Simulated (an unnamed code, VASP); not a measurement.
# Cross-check of Co3O4 between VASP and the unnamed code, part 2 of 2

One calculation is typed for both programs; each brings its own data sets. How far apart do they land? The cell is taken from a series of runs on this material, whose earlier steps may have relaxed, scaled, displaced or heated it; both programs get it as it stands.

VASP 6.6.1 and the unnamed code.

So far: The structure; the unnamed code: relaxation of cell and atoms, PBE.

In doubt: warnings of the run leave room for a lower electronic state (step 2), so energies may not be the lowest and differences between runs may mislead.

## (3) VASP: relaxation of cell and atoms, PBE

Level of this step: PBE, spin-polarised from a ferromagnetic start; plane waves and PAW (Co, O) (VASP).

The same cell, functional, mesh and smearing now go to VASP, with its own data sets.

Lines of VASP's logs that name or quote its potential files are left out.

Contents of INCAR:

```
SYSTEM = Co3O4
PREC = Accurate
ENCUT = 600
EDIFF = 1E-07
NELM = 200
ISMEAR = -1
SIGMA = 0.05
LREAL = .FALSE.
ALGO = Normal
GGA = PE
NBANDS = 76
ISPIN = 2
MAGMOM = 2.18 2.18 0.1 0.1 0.1 0.1 0.07 0.07 0.07 0.07 0.07 0.07 0.07 0.07
LASPH = .TRUE.
LMAXMIX = 4
LORBIT = 11
LWAVE = .FALSE.
LCHARG = .FALSE.
ISIF = 3
IBRION = 2
NSW = 80
EDIFFG = -0.005
GGA_COMPAT = .FALSE.
NELMIN = 4
KPAR = 4
```

Contents of POSCAR:

```
Co3O4
1.0
    0.0000000000      4.0410500000      4.0410500000
    4.0410500000      0.0000000000      4.0410500000
    4.0410500000      4.0410500000      0.0000000000
Co O
6 8
Direct
    0.7500000000      0.7500000000      0.7500000000
    0.5000000000      0.5000000000      0.5000000000
    0.1250000000      0.1250000000      0.1250000000
    0.6250000000      0.1250000000      0.1250000000
    0.1250000000      0.1250000000      0.6250000000
    0.1250000000      0.6250000000      0.1250000000
    0.8876999790      0.8876999790      0.8876999790
    0.9130999369      0.3623000210      0.3623000210
    0.8876999790      0.8876999790      0.3369000631
    0.3623000210      0.9130999369      0.3623000210
    0.3369000631      0.8876999790      0.8876999790
    0.3623000210      0.3623000210      0.3623000210
    0.8876999790      0.3369000631      0.8876999790
    0.3623000210      0.3623000210      0.9130999369
```

Contents of KPOINTS:

```
Automatic mesh
0
Gamma
6 6 6
0 0 0
```

Potentials, in the order of the species: Co and O (PBE family, release 64).

Run with:

```bash
mpirun -np 4 vasp_std
```

Numbers of over 12 decimals in the logs are rounded to 6 here.

The program printed:

```text
[banner, memory and clock lines left out]
running    4 mpi-ranks, on    1 nodes
 distrk:  each k-point on    1 cores,    4 groups
 distr:  one band on    1 cores,    1 groups

 POSCAR found type information on POSCAR CoO
 POSCAR found :  2 types and      14 ions
 LDA part: xc-table for (Slater+PW92), standard interpolation
 POSCAR, INCAR and KPOINTS ok, starting setup
 FFT: planning ... GRIDC
 FFT: planning ... GRID_SOFT
 FFT: planning ... GRID
 WAVECAR not read
 entering main loop
       N       E                     dE             d eps       ncg     rms          rms(c)
DAV:   1     0.128770434134E+04    0.12877E+04   -0.48608E+04  4864   0.185E+03
DAV:   2     0.120398120932E+03   -0.11673E+04   -0.10484E+04  4904   0.471E+02
DAV:   3    -0.102622399582E+03   -0.22302E+03   -0.20329E+03  5140   0.214E+02
DAV:   4    -0.118013148579E+03   -0.15391E+02   -0.14983E+02  5712   0.577E+01
DAV:   5    -0.118356205972E+03   -0.34306E+00   -0.34183E+00  5736   0.884E+00    0.492E+01
DAV:   6    -0.114901430195E+03    0.34548E+01   -0.12980E+02  6988   0.120E+02    0.666E+01
DAV:   7    -0.103169685518E+03    0.11732E+02   -0.66203E+01  6388   0.139E+02    0.543E+01
DAV:   8    -0.990076646311E+02    0.41620E+01   -0.57586E+01  6792   0.541E+01    0.312E+01
DAV:   9    -0.949777060021E+02    0.40300E+01   -0.54763E+00  6852   0.322E+01    0.103E+01
DAV:  10    -0.956072913160E+02   -0.62959E+00   -0.11990E+00  6184   0.115E+01    0.990E+00
DAV:  11    -0.962102560337E+02   -0.60296E+00   -0.20091E-01  6924   0.515E+00    0.745E+00
DAV:  12    -0.964928535375E+02   -0.28260E+00   -0.20625E-01  7412   0.783E+00    0.337E+00
DAV:  13    -0.964472262506E+02    0.45627E-01   -0.10281E-01  6580   0.315E+00    0.185E+00
DAV:  14    -0.964308117430E+02    0.16415E-01   -0.33836E-02  7340   0.277E+00    0.916E-01
DAV:  15    -0.964371441215E+02   -0.63324E-02   -0.15098E-02  6416   0.123E+00    0.273E-01
DAV:  16    -0.964372633002E+02   -0.11918E-03   -0.18287E-03  5508   0.290E-01    0.133E-01
DAV:  17    -0.964372850720E+02   -0.21772E-04   -0.25420E-04  5984   0.175E-01    0.906E-02
DAV:  18    -0.964373370342E+02   -0.51962E-04   -0.34480E-05  6624   0.707E-02    0.404E-02
DAV:  19    -0.964373283426E+02    0.86917E-05   -0.87697E-06  7308   0.545E-02    0.236E-02
DAV:  20    -0.964373300598E+02   -0.17172E-05   -0.44470E-06  6580   0.181E-02    0.959E-03
DAV:  21    -0.964373301329E+02   -0.73102E-07   -0.11071E-06  6764   0.117E-02    0.709E-03
DAV:  22    -0.964373304885E+02   -0.35565E-06   -0.39186E-07  5260   0.704E-03    0.339E-03
DAV:  23    -0.964373306071E+02   -0.11860E-06   -0.57988E-08  3104   0.252E-03    0.209E-03
DAV:  24    -0.964373306664E+02   -0.59328E-07   -0.35853E-08  2740   0.172E-03
   1 F= -.96437331E+02 E0= -.96434845E+02  d E =-.964373E+02  mag=     5.9986
[...]
2 F= -.96437615E+02 E0= -.96435064E+02  d E =-.284667E-03  mag=     5.9986
[...]
3 F= -.96440057E+02 E0= -.96437539E+02  d E =-.272667E-02  mag=     5.9986
[...]
4 F= -.96440056E+02 E0= -.96437537E+02  d E =-.272567E-02  mag=     5.9986
 curvature:  -0.26 expect dE=-0.287E-04 dE for cont linesearch -0.492E-06
 ZBRENT: accuracy reached
 trial: gam= 0.02372 g(F)=  0.111E-03 g(S)=  0.158E-09 ort =-0.143E-03 (trialstep = 0.904E+00)
 search vector abs. value=  0.110E-03
 bond charge predicted
       N       E                     dE             d eps       ncg     rms          rms(c)
DAV:   1    -0.964400855409E+02   -0.29154E-04   -0.22609E-02  4864   0.611E-01    0.623E-02
DAV:   2    -0.964401181844E+02   -0.32644E-04   -0.78987E-04  6108   0.181E-01    0.429E-02
DAV:   3    -0.964401323575E+02   -0.14173E-04   -0.71091E-05  6636   0.159E-01    0.667E-02
DAV:   4    -0.964401093527E+02    0.23005E-04   -0.20377E-05  6724   0.109E-01    0.269E-02
DAV:   5    -0.964401081716E+02    0.11812E-05   -0.47917E-06  6828   0.308E-02    0.203E-02
DAV:   6    -0.964401077255E+02    0.44608E-06   -0.22124E-06  6040   0.124E-02    0.619E-03
DAV:   7    -0.964401076931E+02    0.32353E-07   -0.19888E-07  4220   0.633E-03
   5 F= -.96440108E+02 E0= -.96437617E+02  d E =-.513538E-04  mag=     5.9986
 trial-energy change:   -0.000051  1 .order   -0.000053   -0.000097   -0.000009
 step:   1.0057(harm=  0.9933)  dis= 0.00046  next Energy=   -96.440108 (dE=-0.518E-04)
 reached required accuracy - stopping structural energy minimisation
```

Parts of OUTCAR (step 3):

```text
ion  position               nearest neighbor table
   1  0.750  0.750  0.750-   9 1.93  11 1.93  13 1.93   7 1.93
   2  0.500  0.500  0.500-   8 1.93  10 1.93  14 1.93  12 1.93
   3  0.125  0.125  0.125-   8 1.92   9 1.92  10 1.92  11 1.92  13 1.92  14 1.92   4 2.86   5 2.86
                             6 2.86   5 2.86   6 2.86   4 2.86
   4  0.625  0.125  0.125-   7 1.92  12 1.92  10 1.92   9 1.92  13 1.92  14 1.92   3 2.86   5 2.86
                             6 2.86   3 2.86   5 2.86   6 2.86
   5  0.125  0.125  0.625-   7 1.92  12 1.92  10 1.92  11 1.92   8 1.92  13 1.92   3 2.86   3 2.86
                             4 2.86   6 2.86   6 2.86   4 2.86
   6  0.125  0.625  0.125-   7 1.92  12 1.92   9 1.92  11 1.92   8 1.92  14 1.92   3 2.86   5 2.86
                             3 2.86   4 2.86   5 2.86   4 2.86
   7  0.888  0.888  0.888-   4 1.92   5 1.92   6 1.92   1 1.93
   8  0.913  0.362  0.362-   3 1.92   5 1.92   6 1.92   2 1.93
   9  0.888  0.888  0.337-   3 1.92   4 1.92   6 1.92   1 1.93
  10  0.362  0.913  0.362-   3 1.92   4 1.92   5 1.92   2 1.93
  11  0.337  0.888  0.888-   3 1.92   5 1.92   6 1.92   1 1.93
  12  0.362  0.362  0.362-   4 1.92   5 1.92   6 1.92   2 1.93
  13  0.888  0.337  0.888-   3 1.92   4 1.92   5 1.92   1 1.93
  14  0.362  0.362  0.913-   3 1.92   4 1.92   6 1.92   2 1.93

  LATTYP: Found a face centered cubic cell.
 ALAT       =     8.0821000000

 Subroutine GETGRP returns: Found 48 space group operations
 (whereof 24 operations were pure point group operations)

The static configuration has the point symmetry T_d .
 The point group associated with its full space group is O_h .

 Found     16 irreducible k-points:

   k-points           NKPTS =     16   k-points in BZ     NKDIM =     16   number of bands    NBANDS=     76

   dimension x,y,z NGX =    48 NGY =   48 NGZ =   48
   dimension x,y,z NGXF=    96 NGYF=   96 NGZF=   96

   ENCUT  =  600.0 eV  44.10 Ry    6.64 a.u.  11.41 11.41 11.41*2*pi/ulx,y,z

   NELECT =     102.0000    total number of electrons

 k-points in reciprocal lattice and weights: Automatic mesh
   0.00000000  0.00000000  0.00000000       0.005
   0.16666667  0.00000000  0.00000000       0.037
   0.33333333  0.00000000  0.00000000       0.037
   0.50000000  0.00000000  0.00000000       0.019
   0.16666667  0.16666667  0.00000000       0.028
   0.33333333  0.16666667  0.00000000       0.111
   0.50000000  0.16666667  0.00000000       0.111
  -0.33333333  0.16666667  0.00000000       0.111
  -0.16666667  0.16666667  0.00000000       0.056
[...]
-0.33333333  0.33333333  0.16666667       0.111
  -0.33333333  0.50000000  0.16666667       0.056

 average (electrostatic) potential at core
       1 -82.0561       2 -82.0561       3 -81.9472       4 -81.9472       5 -81.9472
       6 -81.9472       7 -69.4643       8 -69.4643       9 -69.4643      10 -69.4643
      11 -69.4643      12 -69.4643      13 -69.4643      14 -69.4643

 E-fermi :   6.9894

 spin component 1
 k-point     1 :       0.0000    0.0000    0.0000
  band No.  band energies     occupation
    ...
     50       6.0798      1.00000
     51       6.0798      1.00000
     52       6.2743      1.00000
     53       6.2743      1.00000
     54       6.2743      1.00000
     55       8.4576      0.00000
     56       8.4576      0.00000
     57       8.4577      0.00000
     58       8.5523      0.00000
     59       8.5524      0.00000
    ...

 k-point     2 :       0.1667    0.0000    0.0000
  band No.  band energies     occupation
    ...
     50       6.1315      1.00000
     51       6.1753      1.00000
     52       6.2992      1.00000
     53       6.2993      1.00000
     54       6.3891      0.99999
     55       8.3486      0.00000
     56       8.4063      0.00000
     57       8.4064      0.00000
     58       8.4768      0.00000
     59       8.4769      0.00000
    ...

 k-point     3 :       0.3333    0.0000    0.0000
  band No.  band energies     occupation
    ...
     50       6.2206      1.00000
     51       6.2590      1.00000
     52       6.3613      1.00000
     53       6.3613      1.00000
     54       6.4928      0.99995
     55       8.1217      0.00000
     56       8.2838      0.00000
     57       8.2839      0.00000
     58       8.3032      0.00000
     59       8.3034      0.00000
    ...

 k-point     4 :       0.5000    0.0000    0.0000
  band No.  band energies     occupation
    ...
     50       6.2882      1.00000
     51       6.2882      1.00000
     52       6.3850      0.99999
     53       6.3851      0.99999
     54       6.5211      0.99991
     55       7.9992      0.00000
     56       8.2085      0.00000
     57       8.2087      0.00000
     58       8.2147      0.00000
     59       8.2147      0.00000
    ...

 k-point     5 :       0.1667    0.1667    0.0000
  band No.  band energies     occupation
    ...
     50       6.1467      1.00000
     51       6.1467      1.00000
     52       6.2686      1.00000
     53       6.4183      0.99999
     54       6.4183      0.99999
     55       8.1896      0.00000
     56       8.4014      0.00000
     57       8.4014      0.00000
     58       8.4712      0.00000
     59       8.4712      0.00000
    ...

 k-point     6 :       0.3333    0.1667    0.0000
  band No.  band energies     occupation
    ...
     50       6.2172      1.00000
     51       6.2412      1.00000
     52       6.3121      1.00000
     53       6.5066      0.99994
     54       6.5299      0.99990
     55       7.9756      0.00000
     56       8.2272      0.00000
     57       8.2538      0.00000
     58       8.3630      0.00000
     59       8.4004      0.00000
    ...

  Total       -0.0057002     -0.0057002     -0.0057002      0.0000000     -0.0000000      0.0000000
  in kB       -0.0688068     -0.0688068     -0.0688068      0.0000000     -0.0000000      0.0000000
  external PRESSURE =      -0.0688068 kB  Pullay stress =       0.0000000 kB

  energy-cutoff  :      600.00
  volume of cell :      132.73
      direct lattice vectors                 reciprocal lattice vectors
     0.000000000  4.048670120  4.048670120    -0.123497342  0.123497342  0.123497342
     4.048670120  0.000000000  4.048670120     0.123497342 -0.123497342  0.123497342
     4.048670120  4.048670120  0.000000000     0.123497342  0.123497342 -0.123497342

 POSITION                                       TOTAL-FORCE (eV/Angst)
 -----------------------------------------------------------------------------------
      6.07301      6.07301      6.07301        -0.000000     -0.000000     -0.000000
      4.04867      4.04867      4.04867        -0.000000     -0.000000     -0.000000
      1.01217      1.01217      1.01217        -0.000000     -0.000000     -0.000000
      1.01217      3.03650      3.03650        -0.000000     -0.000000     -0.000000
      3.03650      3.03650      1.01217        -0.000000     -0.000000     -0.000000
      3.03650      1.01217      3.03650        -0.000000     -0.000000     -0.000000
      7.18811      7.18811      7.18811         0.001004      0.001004      0.001004
      2.93357      5.16377      5.16377        -0.001004      0.001004      0.001004
      4.95790      4.95790      7.18811        -0.001004     -0.001004      0.001004
      5.16377      2.93357      5.16377         0.001004     -0.001004      0.001004
      7.18811      4.95790      4.95790         0.001004     -0.001004     -0.001004
      2.93357      2.93357      2.93357        -0.001004     -0.001004     -0.001004
      4.95790      7.18811      4.95790        -0.001004      0.001004     -0.001004
      5.16377      5.16377      2.93357         0.001004      0.001004     -0.001004
 -----------------------------------------------------------------------------------
    total drift:                                0.000000      0.000000      0.000000

  FREE ENERGIE OF THE ION-ELECTRON SYSTEM (eV)
  ---------------------------------------------------
  free  energy   TOTEN  =       -96.4401076931 eV

  energy  without entropy=      -96.4351258676  energy(sigma->0) =      -96.43761678

 reached required accuracy - stopping structural energy minimisation

 total charge
# of ion       s       p       d       tot
------------------------------------------
    1        0.361   0.449   7.177   7.987
    2        0.361   0.449   7.177   7.987
    3        0.409   0.617   7.305   8.331
    4        0.409   0.617   7.305   8.331
    5        0.409   0.617   7.305   8.331
    6        0.409   0.617   7.305   8.331
    7        1.556   3.442   0.000   4.999
    8        1.556   3.442   0.000   4.999
    9        1.556   3.442   0.000   4.999
   10        1.556   3.442   0.000   4.999
   11        1.556   3.442   0.000   4.999
   12        1.556   3.442   0.000   4.999
   13        1.556   3.442   0.000   4.999
   14        1.556   3.442   0.000   4.999
--------------------------------------------------
tot         14.809  30.906  43.574  89.289

 magnetization (x)
# of ion       s       p       d       tot
------------------------------------------
    1        0.010   0.060   2.277   2.347
    2        0.010   0.060   2.277   2.347
    3        0.005   0.009   0.105   0.119
    4        0.005   0.009   0.105   0.119
    5        0.005   0.009   0.105   0.119
    6        0.005   0.009   0.105   0.119
    7        0.006   0.065   0.000   0.072
    8        0.006   0.065   0.000   0.072
    9        0.006   0.065   0.000   0.072
   10        0.006   0.065   0.000   0.072
   11        0.006   0.065   0.000   0.072
   12        0.006   0.065   0.000   0.072
   13        0.006   0.065   0.000   0.072
   14        0.006   0.065   0.000   0.072
--------------------------------------------------
tot          0.090   0.679   4.975   5.744

[... 6 further parts left out ...]
```

CONTCAR:

```
Co3O4
   1.00000000000000
     0.0000000000000000    4.0486701198358048    4.0486701198358048
     4.0486701198358048    0.0000000000000000    4.0486701198358048
     4.0486701198358048    4.0486701198358048    0.0000000000000000
  Co              O
     6     8
Direct
     0.7500000000000000    0.7500000000000000    0.7500000000000000
     0.5000000000000000    0.5000000000000000    0.5000000000000000
     0.1250000000000000    0.1250000000000000    0.1250000000000000
     0.6250000000000000    0.1250000000000000    0.1250000000000000
     0.1250000000000000    0.1250000000000000    0.6250000000000000
     0.1250000000000000    0.6250000000000000    0.1250000000000000
     0.8877121939113161    0.8877121939113161    0.8877121939113161
     0.9131365816339536    0.3622878060886839    0.3622878060886839
     0.8877121939113161    0.8877121939113161    0.3368634183660465
     0.3622878060886839    0.9131365816339536    0.3622878060886839
     0.3368634183660465    0.8877121939113161    0.8877121939113161
     0.3622878060886839    0.3622878060886839    0.3622878060886839
     0.8877121939113161    0.3368634183660465    0.8877121939113161
     0.3622878060886839    0.3622878060886839    0.9131365816339536
```

The magnetic state follows from one typed start and may not be the lowest. The run keeps the 48 symmetry operations of its start, so it cannot find a distortion of lower symmetry.

## (4) Differences

Known differences besides the potentials themselves: VASP starts from the moments at which the unnamed code ended; the data sets hold 150 valence electrons in the unnamed code (on its PAW soft_1 files) and 102 in VASP; the cutoff is 420 eV in the unnamed code and 600 eV in VASP; the unnamed code adds a Pulay correction to the stress that steers its cell, VASP none; site moments are counted in spheres of each program's own size. Total energies have different zeros and are not compared.

Both answers:

```csv
quantity,unnamed code,VASP,difference
volume (Å³),133.06,132.73,+0.25 %
"edge a after relaxation, in the typed setting (Å)",5.730,5.726,+0.08 %
total moment (μB),6.00,6.00,0.00
moment on Co1 (μB),2.18,2.35,-0.17
moment on Co2 (μB),2.18,2.35,-0.17
moment on Co3 (μB),0.10,0.12,-0.02
moment on Co4 (μB),0.10,0.12,-0.02
moment on Co5 (μB),0.10,0.12,-0.02
moment on Co6 (μB),0.10,0.12,-0.02
moment on O7 (μB),0.07,0.07,0.00
moment on O8 (μB),0.07,0.07,0.00
```

## (5) Outcome

```json
{"difference in volume (relaxation of cell and atoms, PBE)": "0.25 %"}
```

In words: The difference in volume is 0.25 % (relaxation of cell and atoms, PBE), within the 1.2 % picked in this series as the mark of a large difference, as far as the stopping tolerances let one tell. The data sets hold unlike numbers of valence electrons (150 in the unnamed code and 102 in VASP), so part of the differences may come from the potentials. 2 further pairs of this series are not shown here. How closely two codes agree says nothing of how well the functional describes the real material.

[Lines on the potential files, build, host, timing and source positions are cut from VASP's logs without a mark.]

[Logs are printed without paths, hosts, clocks, repeated set-up lines and the standing remarks that a program may print on its own settings, such as how far it seeks lower states.]

[Hosts, paths, dates, database ids (printed as entryN), source tags and the programs' standing remarks are cut or masked in the printed files.]

[VASP runs that did not converge can be left out without a line of their own.]
